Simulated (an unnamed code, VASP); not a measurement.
# CdSe (Cadmoselite): VASP beside the unnamed code

Aim: how closely do two programs agree when they are given the same cell, functional and k mesh? The cell is taken from a series of runs on this material, whose earlier steps may have relaxed, scaled, displaced or heated it; both programs get it as it stands.

Calculated with the unnamed code; plane waves, with VASP 6.6.1 beside it; HSE06, spin-orbit coupling.

## Step 1: Set-up

Symmetry: P6_3mc, No. 186, hexagonal system. Conventional cell: a = 4.300 Å, b = 4.300 Å, c = 7.020 Å, α = 90.00°, β = 90.00°, γ = 120.00°. Cd has 4 Se at 2.63 to 2.64 Å nearest. Se has 4 Cd at 2.63 to 2.64 Å nearest. Farther neighbours and most contacts between anions are not listed.

## Step 2: unnamed code: single point, HSE06, spin-orbit coupling

The unnamed code runs on its fully relativistic PAW (standard-fr) files.

With cell and atoms fixed, the geometry can't cause a difference; cores, projectors, grids and the points listed under the comparison can.

Contents of input.yaml:

```yaml
crystal:
  lattice:
    - [4.2999998636, 0.0, 0.0]
    - [-2.1499999318, 3.7239091181, 0.0]
    - [0.0, 0.0, 7.02]
  atoms:
    - { symbol: Cd, position: [0.3333333333, 0.6666666667, 0.004685926] }
    - { symbol: Cd, position: [0.6666666667, 0.3333333333, 0.504685926] }
    - { symbol: Se, position: [0.3333333333, 0.6666666667, 0.380314074] }
    - { symbol: Se, position: [0.6666666667, 0.3333333333, 0.880314074] }
kpoints:
  mp_grid: { grid: [6, 6, 4] }
hamiltonian:
  xc: hse06
  pseudopotentials: { kind: paw_fr }
scf:
  occupations: { method: gaussian, width: 0.01 }
  n_extra_bands: 6
output:
  eigenvalues: true
  eigenstates:
    kpoints:
      - [0.0, 0.0, 0.0]
      - [0.0, 0.0, 0.0]
      - [0.0, 0.0, 0.013407212]
      - [-8.3e-08, 0.007112184, 0.0]
      - [0.0, 0.0, -0.013407212]
      - [8.3e-08, -0.007112184, 0.0]
magnetization:
  noncollinear: true
  spin_orbit: true
```

On the command line:

```console
$ dft run input.yaml --threads 4 --pin off --max-ram 14336MiB --backend cpu --events-out ev --progress --plain --runs-dir out
```

Numbers of over 12 decimals in the logs are rounded to 6 here.

Output:

```text
scf.n_extra_bands = 6 over 72 filled bands (N_el = 72.0): the run solves 78 bands
Engine: dft, aarch64-unknown-linux-gnu
Pseudopotentials: kind: paw_fr
Pseudopotential: Cd, paw_fr, valence charge 20, recommended cutoff 420 eV (normal), Cd.paw#standard-fr
Pseudopotential: Se, paw_fr, valence charge 16, recommended cutoff 420 eV (normal), Se.paw#standard-fr
Functional definition: HSE06
  parameter a = 0.25
  parameter omega = 0.11/bohr
  exchange = pbe_x - a*pbe_x_sr(omega) + a*exact_x_sr(omega)
  correlation = pbe_c
non-collinear run that drives no moment, with spin-orbit: no starting moment large enough to seed its density (crystal.atoms[].spin), no starting occupations that ask for one, no magnetisation constraint and no magnetic field, so the semilocal B_xc is pinned to zero
Crystal: 4 atoms, lattice volume = 112.410 Å³
Basis set: ecut = 420 eV, 2189 PW (Γ)
Bands: 78, of which v1, the nominal top of the filled ones, is band 72 counted from 1 (71 counted from 0)
Symmetry: 12 space group operations + 12 with time reversal
Magnetic group: BNS 186.204 (UNI 1434), of the structure as read, at distance tolerance 4.8e-5 Å
k-points: 21 of 144 (time reversal used)
Projection manifold: j_resolved (fully-relativistic pseudo-atomic orbitals)
Non-local potential: Cd, projectors of the file, l = 0: 3, l = 1: 4, l = 2: 4, l = 3: 2
Non-local potential: Se, projectors of the file, l = 0: 2, l = 1: 4, l = 2: 6, l = 3: 2
PAW form: soft (Blöchl's): semilocal exchange-correlation on the pseudo side does not see the compensation charge
PAW frozen core: Cd, regenerated for the run's functional, and the local potential with it (the file was generated under x = pbe(κ = 0.804, μ = 0.219515), c = pbe(β = 0.066725))
PAW frozen core: Se, regenerated for the run's functional, and the local potential with it (the file was generated under x = pbe(κ = 0.804, μ = 0.219515), c = pbe(β = 0.066725))
PAW one-centre angular grid: Cd, 590 points (default); XC on 96 Gauss nodes
PAW one-centre angular grid: Se, 590 points (default); XC on 193 of its mesh's 2701 points in the sphere
Initial density: superposition of atomic densities (chi_scale 0.1, normalization cell, long waves kept (reshape's long-wave potential 0.00 eV rms))
Initial wavefunctions: pseudopotential atomic-orbital guess
Functional: x = pbe(κ = 0.804, μ = 0.219515), c = pbe(β = 0.066725), warm-up for x = pbe(κ = 0.804, μ = 0.219515) + 0.25 (exact − pbe) at short range (hse, ω = 0.207870 Å⁻¹), c = pbe(β = 0.066725); HSE06 as pw.x's `hse` composes it (authors' and Libxc's form: `xc: wpbeh`)
SCF iter   1: F=—  HF=-27456.247898 eV  |F-HF|=—  |Δ(HF+E_count)|=         —  Δρ=5.29e-2  dr2=3.02e0  dr2_m=0.00e0 (ungated)  ethr=1.00e-1  |M|=0.00e0 ∫|m|=0.00e0 μB  |m|>n=0.0e0 m-floor=0.0e0 τ_xc=0.0e0  β_m=0.30  ⟨swp⟩=6.1  Hψ=5250  notcnv=0
preconditioner: auto → none  [insulator: Δε(μ)=0.218 eV  Ē_g=11.050 eV  σ=0.010 eV  W_gap=1.00  n_scr=34 (ndim 8)  ℏωp=21.0 eV  f_vac=0.164  D(μ)=0.00/eV (n_scr^D=0)]
SCF iter   2: F=—  HF=-27455.356100 eV  |F-HF|=—  |Δ(HF+E_count)|=   8.92e-1  Δρ=2.18e-2  dr2=3.68e-1  dr2_m=0.00e0 (ungated)  ethr=4.20e-3  |M|=0.00e0 ∫|m|=0.00e0 μB  |m|>n=0.0e0 m-floor=0.0e0 τ_xc=0.0e0  β_m=0.36  ⟨swp⟩=4.0  Hψ=4123  notcnv=0  defer=11
SCF iter   3: F=—  HF=-27455.254087 eV  |F-HF|=—  |Δ(HF+E_count)|=   1.02e-1  Δρ=1.10e-2  dr2=7.50e-2  dr2_m=0.00e0 (ungated)  ethr=5.12e-4  |M|=0.00e0 ∫|m|=0.00e0 μB  |m|>n=0.0e0 m-floor=0.0e0 τ_xc=0.0e0  β_m=0.58  ⟨swp⟩=4.2  Hψ=3943  notcnv=0  defer=20
iter 4 solved again at ethr=4.91e-7 eV; its pass at ethr=1.04e-4 eV (dr2=3.53e-4 eV) is discarded
SCF iter   4: F=—  HF=-27455.234643 eV  |F-HF|=—  |Δ(HF+E_count)|=   1.94e-2  Δρ=7.17e-4  dr2=3.01e-4  dr2_m=0.00e0 (ungated)  ethr=4.91e-7  |M|=0.00e0 ∫|m|=0.00e0 μB  |m|>n=0.0e0 m-floor=0.0e0 τ_xc=0.0e0  β_m=0.53  ⟨swp⟩=4.7  Hψ=8998  notcnv=0  defer=25
eigensolver tolerance schedule: the retry pair's looser diagonalisation over-reported the residual by 0.17 of it (diagonalisation noise at 0.17 of the residual, at the tolerance the schedule requests for it); recorded, not acted on — ethr = c·dr2/N_el stays at c = 1.0e-1
SCF iter   5: F=—  HF=-27455.233895 eV  |F-HF|=—  |Δ(HF+E_count)|=   7.48e-4  Δρ=3.21e-4  dr2=5.89e-5  dr2_m=0.00e0 (ungated)  ethr=4.19e-7  |M|=0.00e0 ∫|m|=0.00e0 μB  |m|>n=0.0e0 m-floor=0.0e0 τ_xc=0.0e0  β_m=0.63  ⟨swp⟩=3.6  Hψ=4488  notcnv=0  defer=14
SCF iter   6: F=-27455.233884 eV  HF=-27455.233883 eV  |F-HF|=1.74e-6  |Δ(HF+E_count)|=   1.24e-5  Δρ=7.87e-5  dr2=3.97e-6  dr2_m=0.00e0 (ungated)  ethr=8.18e-8  |M|=0.00e0 ∫|m|=0.00e0 μB  |m|>n=0.0e0 m-floor=0.0e0 τ_xc=0.0e0  ⟨swp⟩=3.9  Hψ=3945  notcnv=0  defer=10
SCF 1 stopped early in 6 iterations: F = -27455.233884 eV  dr2 = 3.97e-6
[...]
Functional: x = pbe(κ = 0.804, μ = 0.219515) + 0.25 (exact − pbe) at short range (hse, ω = 0.207870 Å⁻¹), c = pbe(β = 0.066725); HSE06 as pw.x's `hse` composes it (authors' and Libxc's form: `xc: wpbeh`)
Exchange kernel: α = 0.2500, screened, ω = 0.2079 Å⁻¹, Wigner–Seitz truncation, v(0) = 1046.8797 eV·Å³, q-mesh 6×6×4, nearest image of the exchange supercell L = 25.80 Å, pair-density grid 20×20×32, without the augmentation charges, whose exchange is taken in its separable form by FFT convolution over the k-point mesh (sized by the pseudopotential files, 25×25×48 at the most), smooth part of the exact exchange by density-matrix convolution
Frozen-core exchange: fock
SCF iter   1: F=—  HF=-27456.879976 eV  |F-HF|=—  |Δ(HF+E_count)|=         —  Δρ=6.12e-3  dr2=3.32e-2  dr2_m=0.00e0 (ungated)  ethr=5.51e-8  |M|=0.00e0 ∫|m|=0.00e0 μB  |m|>n=0.0e0 m-floor=0.0e0 τ_xc=0.0e0  β_m=0.30  ⟨swp⟩=9.8  Hψ=8732  notcnv=0
preconditioner: auto → none  [insulator: Δε(μ)=1.414 eV  Ē_g=12.149 eV  σ=0.010 eV  W_gap=1.00  n_scr=34 (ndim 8)  ℏωp=21.0 eV  f_vac=0.198  D(μ)=0.00/eV (n_scr^D=0)]
SCF iter   2: F=—  HF=-27456.866309 eV  |F-HF|=—  |Δ(HF+E_count)|=   1.37e-2  Δρ=3.26e-3  dr2=9.59e-3  dr2_m=0.00e0 (ungated)  ethr=5.51e-8  |M|=0.00e0 ∫|m|=0.00e0 μB  |m|>n=0.0e0 m-floor=0.0e0 τ_xc=0.0e0  β_m=0.44  ⟨swp⟩=5.0  Hψ=6485  notcnv=0
SCF iter   3: F=—  HF=-27456.863568 eV  |F-HF|=—  |Δ(HF+E_count)|=   2.74e-3  Δρ=1.12e-3  dr2=2.24e-3  dr2_m=0.00e0 (ungated)  ethr=5.51e-8  |M|=0.00e0 ∫|m|=0.00e0 μB  |m|>n=0.0e0 m-floor=0.0e0 τ_xc=0.0e0  β_m=0.66  ⟨swp⟩=4.0  Hψ=6042  notcnv=0
SCF iter   4: F=—  HF=-27456.882308 eV  |F-HF|=—  |Δ(HF+E_count)|=   1.87e-2  Δρ=8.31e-4  dr2=6.81e-4  dr2_m=0.00e0 (ungated)  ethr=5.51e-8  |M|=0.00e0 ∫|m|=0.00e0 μB  |m|>n=0.0e0 m-floor=0.0e0 τ_xc=0.0e0  β_m=0.66  ⟨swp⟩=5.0  Hψ=6657  notcnv=0
SCF iter   5: F=—  HF=-27456.882098 eV  |F-HF|=—  |Δ(HF+E_count)|=   2.10e-4  Δρ=8.42e-5  dr2=4.86e-5  dr2_m=0.00e0 (ungated)  ethr=5.51e-8  |M|=0.00e0 ∫|m|=0.00e0 μB  |m|>n=0.0e0 m-floor=0.0e0 τ_xc=0.0e0  β_m=0.83  ⟨swp⟩=4.0  Hψ=5484  notcnv=0
SCF iter   6: F=—  HF=-27456.882465 eV  |F-HF|=—  |Δ(HF+E_count)|=   3.66e-4  Δρ=1.38e-4  dr2=2.44e-5  dr2_m=0.00e0 (ungated)  ethr=5.43e-9  |M|=0.00e0 ∫|m|=0.00e0 μB  |m|>n=0.0e0 m-floor=0.0e0 τ_xc=0.0e0  β_m=0.83  ⟨swp⟩=4.5  Hψ=6110  notcnv=0
SCF iter   7: F=-27456.882456 eV  HF=-27456.882456 eV  |F-HF|=6.72e-8  |Δ(HF+E_count)|=   8.23e-6  Δρ=6.13e-6  dr2=1.28e-6  dr2_m=0.00e0 (ungated)  ethr=5.43e-9  |M|=0.00e0 ∫|m|=0.00e0 μB  |m|>n=0.0e0 m-floor=0.0e0 τ_xc=0.0e0  ⟨swp⟩=4.0  Hψ=4427  notcnv=0
SCF 2 stopped early in 7 iterations: F = -27456.882456 eV  dr2 = 1.28e-6
  greatest PAW one-centre occupation: 1.000 electrons in one spin orbital (limit 2), on the Cd atom at site 0 (counted from 0), in its partial waves of l = 0
hybrid outer 1: dexx = +2.177e-2 eV, tail = 1.36e-4 eV
Projection manifold: j_resolved (fully-relativistic pseudo-atomic orbitals)
Exchange kernel: α = 0.2500, screened, ω = 0.2079 Å⁻¹, Wigner–Seitz truncation, v(0) = 1046.8797 eV·Å³, q-mesh 6×6×4, nearest image of the exchange supercell L = 25.80 Å, pair-density grid 20×20×32, without the augmentation charges, whose exchange is taken in its separable form by FFT convolution over the k-point mesh (sized by the pseudopotential files, 25×25×48 at the most), smooth part of the exact exchange by density-matrix convolution
Frozen-core exchange: fock
SCF iter   1: F=—  HF=-27456.882917 eV  |F-HF|=—  |Δ(HF+E_count)|=         —  Δρ=5.12e-5  dr2=1.00e-6  dr2_m=0.00e0 (ungated)  ethr=9.45e-7  |M|=0.00e0 ∫|m|=0.00e0 μB  |m|>n=0.0e0 m-floor=0.0e0 τ_xc=0.0e0  β_m=0.30  ⟨swp⟩=5.3  Hψ=3535  notcnv=0
preconditioner: auto → none  [insulator: Δε(μ)=1.474 eV  Ē_g=12.107 eV  σ=0.010 eV  W_gap=1.00  n_scr=34 (ndim 8)  ℏωp=21.0 eV  f_vac=0.203  D(μ)=0.00/eV (n_scr^D=0)]
SCF iter   2: F=—  HF=-27456.882919 eV  |F-HF|=—  |Δ(HF+E_count)|=   1.85e-6  Δρ=1.76e-5  dr2=2.10e-7  dr2_m=0.00e0 (ungated)  ethr=1.27e-9  |M|=0.00e0 ∫|m|=0.00e0 μB  |m|>n=0.0e0 m-floor=0.0e0 τ_xc=0.0e0  β_m=0.65  ⟨swp⟩=4.0  Hψ=5620  notcnv=0
SCF iter   3: F=—  HF=-27456.882919 eV  |F-HF|=—  |Δ(HF+E_count)|=   1.51e-8  Δρ=8.02e-6  dr2=1.07e-7  dr2_m=0.00e0 (ungated)  ethr=1.69e-10  |M|=0.00e0 ∫|m|=0.00e0 μB  |m|>n=0.0e0 m-floor=0.0e0 τ_xc=0.0e0  β_m=0.82  ⟨swp⟩=3.0  Hψ=3733  notcnv=0
SCF iter   4: F=-27456.882919 eV  HF=-27456.882919 eV  |F-HF|=7.33e-9  |Δ(HF+E_count)|=   6.15e-7  Δρ=3.57e-6  dr2=1.01e-8  dr2_m=0.00e0 (ungated)  ethr=3.49e-11  |M|=0.00e0 ∫|m|=0.00e0 μB  |m|>n=0.0e0 m-floor=0.0e0 τ_xc=0.0e0  ⟨swp⟩=4.7  Hψ=5855  notcnv=0
SCF 3 converged in 4 iterations: F = -27456.882919 eV  dr2 = 1.01e-8
hybrid outer 2: dexx = +1.054e-6 eV, tail = 8.51e-8 eV, Δε = 2.17e-3 eV (about 8.35e-5 eV left of the loop's levels)
NSCF: frozen V_eff on 6 k-points
hybrid SCF converged: 2 outer / 11 inner (+6 warm-up), last move |dexx| = 1.05e-6 eV, tail = 8.51e-8 eV
Magnetization: |M| = 0.0000 μB,  M = (+0.0000, +0.0000, +0.0000) μB
Absolute magnetization: 0.0000 μB (∫|m|)
  site 0: m = (+0.0000, +0.0000, +0.0000) μB, |m| = 0.0000 μB  (R = 1.09 Å)
  site 1: m = (+0.0000, +0.0000, +0.0000) μB, |m| = 0.0000 μB  (R = 1.09 Å)
  site 2: m = (+0.0000, +0.0000, +0.0000) μB, |m| = 0.0000 μB  (R = 1.09 Å)
  site 3: m = (+0.0000, +0.0000, +0.0000) μB, |m| = 0.0000 μB  (R = 1.09 Å)
Free energy (F): -27456.882920 eV
Frozen-core exchange: fock
Harris-Foulkes:  -27456.882920 eV  (|F-HF|=7.33e-9)
Internal energy: -27456.882920 eV  (E = F + TS)
E sigma→0 (E₀):  -27456.882920 eV
Fermi energy:    7.790506 eV
--- Per-component energies (eV) ---
  E_band       = -1990.139917
  E_kinetic    = 1248.961670
  E_local      = -12777.173078  (includes V_loc(G=0)·N_el)
  E_nonlocal   = -1127.566267
  E_hartree    = 6083.762021
  E_xc         = -449.758013
  E_vxc        = -508.559104  (∫ρ·V_xc dr)
  E_exx        = -313.204815  (= α·E_x^exact, valence–valence)
  E_paw        = -11792.688643  (= ΣΔE_a)
  E_vpaw       = -366.911804  (= ΣTr[D̂ρ^β])
  E_aug_tail   = -0.001173  (compensation charges beyond the density's cutoff)
  E_ewald      = -8325.890845
  E_core_change = -3.323777  (= ΣΔE_core)
  E_smearing   = -0.000000  (= −TS)
  E_closure    = -0.000000  (closes the sum)
  Σ components = -27456.882920   (vs F -27456.882920, Δ=0.00e0)
--- Band table (eV; the first three rows and the last of 21) ---
  k-point 0: bands = [... 68 lower, 7.0228, 7.0228, 7.0532, 7.0532, 8.5278, 8.5278, 10.0974, 10.0974, ... 2 higher]
  k-point 1: bands = [... 68 lower, 6.6684, 6.6684, 6.9229, 6.9229, 9.5114, 9.5114, 10.1953, 10.1953, ... 2 higher]
  k-point 2: bands = [... 68 lower, 6.6223, 6.6223, 6.6223, 6.6223, 10.2617, 10.2617, 10.2617, 10.2617, ... 2 higher]
  k-point 20: bands = [... 68 lower, 5.6761, 5.6761, 5.7428, 5.7428, 11.6594, 11.6594, 11.7228, 11.7228, ... 2 higher]
```

It took 9.5 min on 4 threads of Arm Neoverse V1, shared host; peak memory 8.3 GiB.

[end of part 1 of 2]

[Lines on the potential files, build, host, timing and source positions are cut from VASP's logs without a mark.]

[Logs are printed without paths, hosts, clocks, repeated set-up lines and the standing remarks that a program may print on its own settings, such as how far it seeks lower states.]

[Hosts, paths, dates, database ids (printed as entryN), source tags and the programs' standing remarks are cut or masked in the printed files.]

[VASP runs that did not converge can be left out without a line of their own.]
